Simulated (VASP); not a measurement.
Input of a VASP 6.6.1 run:

The input INCAR:

```
SYSTEM = Zn3Ag4
PREC = Accurate
ENCUT = 600
EDIFF = 1E-6
ISMEAR = -1
SIGMA = 0.05
LREAL = .FALSE.
LASPH = .TRUE.
NELM = 100
ALGO = Fast
ISIF = 2
LWAVE = .FALSE.
LCHARG = .FALSE.
LDIPOL = .TRUE.
IDIPOL = 3
DIPOL = 0.5 0.5 0.500
GGA = PE
```

Contents of KPOINTS:

```
Automatic mesh
0
G
  8 8 1
  0 0 0
```

File POSCAR:

```
Zn3Ag4
1.0
    2.8722559075      0.0000000000      0.0000000000
    1.4357104461      2.4876875835      0.0000000000
    0.0000000000      0.0000000000     28.2526549104
Ag Zn
4 3
Direct
    0.3377031647      0.3377031647      0.2654617778
    0.3435403454      0.3435403454      0.4218205926
    0.3493775260      0.3493775260      0.5781794074
    0.3552147067      0.3552147067      0.7345382222
    0.6739752025      0.6739752025      0.3436408506
    0.6798123832      0.6798123832      0.4999996654
    0.6856495639      0.6856495639      0.6563584802
```

Potentials or basis: VASP PAW PBE potentials, release 64 (Ag, Zn).

The run is started by

```console
$ cat potpaw_PBE.64/Ag/POTCAR potpaw_PBE.64/Zn/POTCAR > POTCAR
$ mpirun -np 1 vasp_std > vasp.out
```

**Question.** Predict the largest force.

**Answer.** 0.112 eV/Å.

**Question.** Predict the band gap on the k mesh.

**Answer.** None (metal or under the smearing width).

Forces in eV/Å, atoms in the order of the input:
```
Ag   0.007  0.004 -0.112
Ag  -0.003 -0.001  0.014
Ag   0.001  0.001 -0.015
Ag  -0.007 -0.004  0.112
Zn   0.002  0.001 -0.031
Zn   0.000  0.000  0.000
Zn  -0.001  0.000  0.032
```

The PBE single point behind this (7 atoms in its input) took 10 min on one MPI rank of AMD EPYC 7R43 (Zen 3). The host was shared with other jobs, which can slow a run.
